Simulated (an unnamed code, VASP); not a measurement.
# Cross-check of CO2 between VASP and the unnamed code, part 2 of 2

Wanted: the spread between two codes on one cell, functional and k mesh. Of the first pair: The structure shown is the start of the unnamed-code relaxation below; VASP solves that cell, so the two are compared at the walk's first step.

VASP 6.6.1 and the unnamed code.

So far. Step 3 (VASP: single point, PBEsol, start cell, pair 1): The run ends at a pressure of -2.31 GPa, with forces up to 0.12 eV/Å.

### Step 5. The unnamed code: relaxation, PBEsol

Level of this step: the unnamed code beside VASP: Kohn-Sham DFT, plane waves, PBEsol (unnamed code).

The two programs are compared at the cell with which this relaxation starts, whose forces are those of its first step. The cell compared in this pair holds 44.88 Å³, against 46.25 Å³ for the pair before.

The structure compared here is the start of the unnamed-code relaxation; VASP solves that cell, so the two are compared at the walk's first step.

Contents of input.yaml:

```yaml
crystal:
  lattice:
    - [-1.949203662, 1.949203662, 2.9530052806]
    - [1.949203662, -1.949203662, 2.9530052806]
    - [1.949203662, 1.949203662, -2.9530052806]
  atoms:
    - { symbol: C, position: [0.75, 0.25, 0.5] }
    - { symbol: C, position: [0.0, 0.0, 0.0] }
    - { symbol: O, position: [0.707736815, 0.125, 0.082736815] }
    - { symbol: O, position: [0.042263185, 0.625, 0.917263185] }
    - { symbol: O, position: [0.375, 0.292263185, 0.417263185] }
    - { symbol: O, position: [0.875, 0.957736815, 0.582736815] }
kpoints:
  mp_grid: { grid: [8, 8, 8] }
hamiltonian:
  xc: pbesol
scf:
  occupations: { method: fixed }
output:
  forces: true
  stress: true
  eigenvalues: true
relax:
  adjacent_minimum: "off"
  f_tol: 0.001
  max_steps: 60
  cell: { stress_tol: 0.01, fix: [volume] }
```

Launch:

```
dft run input.yaml --threads 4 --pin off --max-ram 14336MiB --backend cpu --events-out ev --progress --plain --runs-dir out
```

Numbers of over 12 decimals in the logs are rounded to 6 here.

The log of the run:

```text
[...]
Crystal: 6 atoms, lattice volume = 44.879 Å³
Basis set: ecut = 420 eV, 901 PW (Γ), exchange–correlation on 60×60×60 points (8 copies of the dense FFT grid, shifted against one another)
Bands: 22, of which v1, the nominal top of the filled ones, is band 16 counted from 1 (15 counted from 0)
Symmetry: 8 space group operations
[...]
k-points: 59 of 512 (time reversal used)
[...]
cell:  # Å, volume = 44.8785 Å³
    - [-1.945782, 1.945782, 2.963401]
    - [1.945782, -1.945782, 2.963401]
    - [1.945782, 1.945782, -2.963401]
  atoms:
    - { symbol: C, position: [0.75, 0.250000, 0.5] }
    - { symbol: C, position: [0, 0, 0] }
    - { symbol: O, position: [0.705108, 0.125000, 0.080108] }
    - { symbol: O, position: [0.044892, 0.625000, 0.919892] }
    - { symbol: O, position: [0.375, 0.294892, 0.419892] }
    - { symbol: O, position: [0.875, 0.955108, 0.580108] }
[key lines of the parts left out:]
SCF converged after 4 iterations
Free energy (F): -2732.682253 eV
Fermi energy:    5.551205 eV
P = ⅓ Tr σ = 2.2250 GPa (22.250 kbar)
```

Run time: 18 s. Hardware: 4 threads of Arm Neoverse V1, shared host; peak memory 0.4 GiB.

### Step 6. VASP: single point, PBEsol, start cell, pair 2

The same cell, functional and mesh now go to VASP, with its own data sets.

Contents of INCAR:

```
SYSTEM = CO2
PREC = Accurate
ENCUT = 520
EDIFF = 1E-06
NELM = 120
ISMEAR = 0
SIGMA = 0.01
LREAL = .FALSE.
ALGO = Normal
GGA = PS
NBANDS = 22
LORBIT = 11
LWAVE = .FALSE.
LCHARG = .FALSE.
ISIF = 2
LASPH = .TRUE.
GGA_COMPAT = .FALSE.
EFERMI = MIDGAP
KPAR = 2
```

Contents of POSCAR:

```
CO2
1.0
   -1.9492040000      1.9492040000      2.9530050000
    1.9492040000     -1.9492040000      2.9530050000
    1.9492040000      1.9492040000     -2.9530050000
C O
2 4
Direct
    0.7500000847      0.2500000847      0.5000000000
    0.0000000847      0.0000000847      0.0000000000
    0.7077369352      0.1250000847      0.0827368505
    0.0422632342      0.6250000847      0.9172631495
    0.3750000847      0.2922632342      0.4172631495
    0.8750000847      0.9577369352      0.5827368505
```

Contents of KPOINTS:

```
Automatic mesh
0
Gamma
8 8 8
0 0 0
```

Potentials, in the order of the species: C and O (PBE family, release 64).

Launch:

```
mpirun -np 2 vasp_std
```

The log of the run:

```text
[banner, memory and clock lines left out]
running    2 mpi-ranks, on    1 nodes
[...]
[... a notice as in an earlier step ...]

 LDA part: xc-table for (Slater+PW92), standard interpolation
 POSCAR, INCAR and KPOINTS ok, starting setup
[...]
entering main loop
       N       E                     dE             d eps       ncg     rms          rms(c)
DAV:   1     0.167072831869E+03    0.16707E+03   -0.18956E+04  2596   0.145E+03
DAV:   2    -0.411257604584E+02   -0.20820E+03   -0.20123E+03  3410   0.326E+02
DAV:   3    -0.488590089837E+02   -0.77332E+01   -0.76967E+01  3304   0.638E+01
DAV:   4    -0.489327969082E+02   -0.73788E-01   -0.73673E-01  3168   0.698E+00
[...]
DAV:  11    -0.460886067830E+02    0.30266E-04   -0.18799E-04  3214   0.105E-01    0.184E-02
DAV:  12    -0.460886115760E+02   -0.47930E-05   -0.15356E-05  3094   0.317E-02    0.455E-03
DAV:  13    -0.460886116452E+02   -0.69270E-07   -0.24902E-06  2584   0.118E-02
   1 F= -.46088612E+02 E0= -.46088612E+02  d E =0.000000E+00
```

Parts of OUTCAR (step 6):

```text
  Total        1.7933850      1.7933850      1.6018831      0.0000000      0.0000000      0.0000000
  in kB       64.0243764     64.0243764     57.1877028      0.0000000      0.0000000      0.0000000
  external PRESSURE =      61.7454852 kB  Pullay stress =       0.0000000 kB

 POSITION                                       TOTAL-FORCE (eV/Angst)
 -----------------------------------------------------------------------------------
      0.00000      1.94920      1.47650        -0.000000      0.000000     -0.000000
      0.00000      0.00000      0.00000        -0.000000     -0.000000      0.000000
     -0.97460      1.29714      2.21475        -0.000000     -0.326760      0.000000
      2.92381      0.65206     -0.73825        -0.000000      0.326760     -0.000000
      0.65206      0.97460      0.73825         0.326760     -0.000000     -0.000000
      1.29714      0.97460      3.69126        -0.326760      0.000000      0.000000
 -----------------------------------------------------------------------------------
    total drift:                                0.000032     -0.000030     -0.001298

  FREE ENERGIE OF THE ION-ELECTRON SYSTEM (eV)
  ---------------------------------------------------
  free  energy   TOTEN  =       -46.0886116452 eV

  energy  without entropy=      -46.0886116452  energy(sigma->0) =      -46.08861165

[... 1 part as in an earlier step ...]

[... 2 further parts left out ...]
[key lines of the parts left out:]
E-fermi :   6.4001
```

The run ends at a pressure of 6.17 GPa, with forces up to 0.33 eV/Å.

### Step 7. Side by side

Forces (eV/Å; atoms numbered as in POSCAR):

| atom | unnamed code x, y, z | VASP x, y, z |
| --- | --- | --- |
| C1 | 0.000, 0.000, 0.000 | 0.000, 0.000, 0.000 |
| C2 | 0.000, 0.000, 0.000 | 0.000, 0.000, 0.000 |
| O3 | 0.000, -0.227, 0.000 | 0.000, -0.327, 0.000 |
| O4 | 0.000, 0.227, 0.000 | 0.000, 0.327, 0.000 |
| O5 | 0.227, 0.000, 0.000 | 0.327, 0.000, 0.000 |
| O6 | -0.227, 0.000, 0.000 | -0.327, 0.000, 0.000 |

The forces differ by 47 meV/Å r.m.s., which is 30.5 % of the r.m.s. force of 0.154 eV/Å (both taken over all components).

### Step 8. The unnamed code: zone-centre phonons, PBEsol

Second derivatives magnify differences that forces hide, and they need a tight electronic threshold. The cell compared in this pair holds 45.56 Å³, against 44.88 Å³ for the pair before.

The cell is taken from a series of runs on this material, whose earlier steps may have relaxed, scaled, displaced or heated it; both programs get it as it stands.

Contents of input.yaml:

```yaml
crystal:
  lattice:
    - [-1.9590482919, 1.9590482919, 2.9679197017]
    - [1.9590482919, -1.9590482919, 2.9679197017]
    - [1.9590482919, 1.9590482919, -2.9679197017]
  atoms:
    - { symbol: C, position: [0.75, 0.25, 0.5] }
    - { symbol: C, position: [0.0, 0.0, 0.0] }
    - { symbol: O, position: [0.707736815, 0.125, 0.082736815] }
    - { symbol: O, position: [0.042263185, 0.625, 0.917263185] }
    - { symbol: O, position: [0.375, 0.292263185, 0.417263185] }
    - { symbol: O, position: [0.875, 0.957736815, 0.582736815] }
kpoints:
  mp_grid: { grid: [8, 8, 8] }
hamiltonian:
  xc: pbesol
scf:
  occupations: { method: fixed }
output:
  eigenvalues: true
phonons:
  method: fd
  supercell: [1, 1, 1]
  amplitude: 0.01
```

Launch:

```
dft run input.yaml --threads 4 --pin off --max-ram 14336MiB --backend cpu --events-out ev --progress --plain --runs-dir out
```

The log of the run:

```text
[...]
Crystal: 6 atoms, lattice volume = 45.562 Å³
Basis set: ecut = 420 eV, 901 PW (Γ), exchange–correlation on 60×60×60 points (8 copies of the dense FFT grid, shifted against one another)
Bands: 22, of which v1, the nominal top of the filled ones, is band 16 counted from 1 (15 counted from 0)
Symmetry: 8 space group operations
k-points: 59 of 512 (time reversal used)
[...]
largest difference from the sums on the solved wave vectors: F 2.06e-1 eV, S 4.65e-4 and C_V 2.58e-4 eV/K
  zero-point energy: 0.794825 eV/cell   skipped modes (ω ≤ 0): 3   left out of the sums: 2.10e-5 of the cell's modes: C_V's classical limit lies that fraction below 3 k_B per atom; for a crystal, a wire or a layer, F and S can be off by more, and a phonons.interpolated_qmesh denser along its periods is the remedy for the sampling
[key lines of the parts left out:]
SCF converged after 7 iterations
Free energy (F): -2732.686908 eV
Fermi energy:    5.337609 eV
```

It took 32 s on 4 threads of Arm Neoverse V1, shared host; peak memory 0.56 GiB.

### Step 9. VASP: zone-centre phonons, PBEsol

The same cell, functional and mesh now go to VASP, with its own data sets.

INCAR: that of step 6 with these lines changed.

```diff
@@ -2,4 +2,4 @@
 PREC = Accurate
-ENCUT = 520
-EDIFF = 1E-06
+ENCUT = 600
+EDIFF = 1E-08
 NELM = 120
@@ -15,2 +15,3 @@
 ISIF = 2
+IBRION = 8
 LASPH = .TRUE.
```

Contents of POSCAR:

```
CO2
1.0
   -1.9590482919      1.9590482919      2.9679197017
    1.9590482919     -1.9590482919      2.9679197017
    1.9590482919      1.9590482919     -2.9679197017
C O
2 4
Direct
    0.7500000000      0.2500000000      0.5000000000
    0.0000000000      0.0000000000      0.0000000000
    0.7077368150      0.1250000000      0.0827368150
    0.0422631850      0.6250000000      0.9172631850
    0.3750000000      0.2922631850      0.4172631850
    0.8750000000      0.9577368150      0.5827368150
```

KPOINTS is that of step 6.

Launch:

```
mpirun -np 2 vasp_std
```

The log of the run:

```text
[... set-up lines as in an earlier step ...]
 entering main loop
       N       E                     dE             d eps       ncg     rms          rms(c)
DAV:   1     0.182135292011E+03    0.18214E+03   -0.20554E+04  2596   0.163E+03
DAV:   2    -0.404302869923E+02   -0.22257E+03   -0.21319E+03  3456   0.340E+02
DAV:   3    -0.488659396509E+02   -0.84357E+01   -0.83905E+01  3304   0.677E+01
DAV:   4    -0.489495984391E+02   -0.83659E-01   -0.83567E-01  3186   0.747E+00
[...]
DAV:  14    -0.461279682006E+02   -0.11109E-07   -0.32953E-07  3184   0.510E-03    0.849E-04
DAV:  15    -0.461279682722E+02   -0.71539E-07   -0.38650E-08  3154   0.140E-03    0.181E-04
DAV:  16    -0.461279682808E+02   -0.86170E-08   -0.23469E-09  1874   0.373E-04
   1 F= -.46127968E+02 E0= -.46127968E+02  d E =0.000000E+00
 Linear response reoptimize wavefunctions to high precision
DAV:   1    -0.461279682807E+02    0.49113E-10   -0.59998E-10  1946   0.177E-04
 Linear response DOF=           5
 Linear response progress:
  Degree of freedom:   1/  5
[...]
RMM:  13    -0.362092173458E+00   -0.60019E-08    0.20841E-07 11992   0.530E-05    0.592E-07
RMM:  14    -0.362092175021E+00   -0.15630E-08    0.20079E-07 10720   0.486E-05    0.159E-07
RMM:  15    -0.362092173823E+00    0.11985E-08    0.20383E-07  8931   0.479E-05    0.606E-08
 first order change of Fermi-energy   0.67269E+00
 force on displaced ion       3 direction 2 :  -0.000 -27.911  -0.000
 Linear response progress:
  Degree of freedom:   5/  5
       N       E                     dE             d eps       ncg     rms          rms(c)
RMM:   1    -0.377915389533E+00   -0.37792E+00    0.25486E-01 24299   0.394E+00
RMM:   2    -0.365302749383E+00    0.12613E-01   -0.12423E-02 19306   0.738E-01    0.270E-01
RMM:   3    -0.366577648664E+00   -0.12749E-02   -0.11897E-03 19825   0.209E-01    0.147E-01
RMM:   4    -0.368244824394E+00   -0.16672E-02   -0.48309E-04 18909   0.133E-01    0.426E-02
[...]
RMM:   9    -0.368602625831E+00    0.48613E-06   -0.37486E-10 21277   0.204E-04    0.410E-05
RMM:  10    -0.368602806060E+00   -0.18023E-06   -0.14710E-08 20386   0.930E-05    0.844E-06
RMM:  11    -0.368602814919E+00   -0.88594E-08   -0.16175E-08 21411   0.571E-05    0.323E-06
 first order change of Fermi-energy   0.20381E-04
 force on displaced ion       3 direction 3 :  15.532   0.003 -23.568
 Linear response finished
```

OUTCAR, selected parts (step 9):

```text
[... 1 part as in an earlier step ...]
```

### Step 10. Differences

What differs besides the data sets and the points named for the pairs above, as far as they apply: the cutoff is 420 eV in the unnamed code and 600 eV in VASP. Total energies have different zeros and are not compared.

The two programs side by side:

| quantity | unnamed code | VASP | difference |
| --- | --- | --- | --- |
| optical mode 1 to 2 (cm⁻¹) | 344.8 | 341.8 | +0.87 % |
| optical mode 3 (cm⁻¹) | 533.6 | 532.3 | +0.24 % |
| optical mode 4 (cm⁻¹) | 642.8 | 638.9 | +0.61 % |
| optical mode 5 (cm⁻¹) | 684.4 | 681.7 | +0.40 % |
| optical mode 6 (cm⁻¹) | 786.3 | 782.8 | +0.45 % |
| optical mode 7 to 8 (cm⁻¹) | 847.9 | 845.4 | +0.29 % |
| optical mode 9 to 10 (cm⁻¹) | 878.8 | 904.6 | -2.85 % |
| optical mode 11 (cm⁻¹) | 898.6 | 921.1 | -2.44 % |
| optical mode 12 to 13 (cm⁻¹) | 1059.5 | 1062.8 | -0.31 % |
| optical mode 14 (cm⁻¹) | 1076.9 | 1086.8 | -0.91 % |
| optical mode 15 (cm⁻¹) | 1091.7 | 1097.1 | -0.49 % |

Modes are paired by rising frequency, not by their patterns, so a pair may set unlike modes beside each other; they are those without the splitting of longitudinal modes.

### Step 11. Results

```
r.m.s. force difference (single point, PBEsol, start cell, pair 1)                                                   : 46 meV/Å
r.m.s. force difference (single point, PBEsol, start cell, pair 2)                                                   : 47 meV/Å
r.m.s. difference of the optical zone-centre modes, each program's sorted by frequency (zone-centre phonons, PBEsol) : 12 cm⁻¹
difference in optical mode 9 to 10 (zone-centre phonons, PBEsol)                                                     : -2.9 %
```

The r.m.s. force difference is 47 meV/Å (single point, PBEsol, start cell, pair 2), beyond the 12 meV/Å picked in this series as the mark of a large difference. What causes the difference of the single point, PBEsol, start cell, pair 1 pair stays open here. What causes the difference of the single point, PBEsol, start cell, pair 2 pair stays open here. Among the rows given in per cent, the largest difference of the zone-centre phonons, PBEsol pair is in optical mode 9 to 10, -2.9 %. 3 further pairs of this series are not shown here. Such differences can come from data sets, numerical settings and the points named under the comparisons, not from the functional's error against experiment.

[Lines on the potential files, build, host, timing and source positions are cut from VASP's logs without a mark.]

[Logs are printed without paths, hosts, clocks, repeated set-up lines and the standing remarks that a program may print on its own settings, such as how far it seeks lower states.]

[Hosts, paths, dates, database ids (printed as entryN), source tags and the programs' standing remarks are cut or masked in the printed files.]

[VASP runs that did not converge can be left out without a line of their own.]
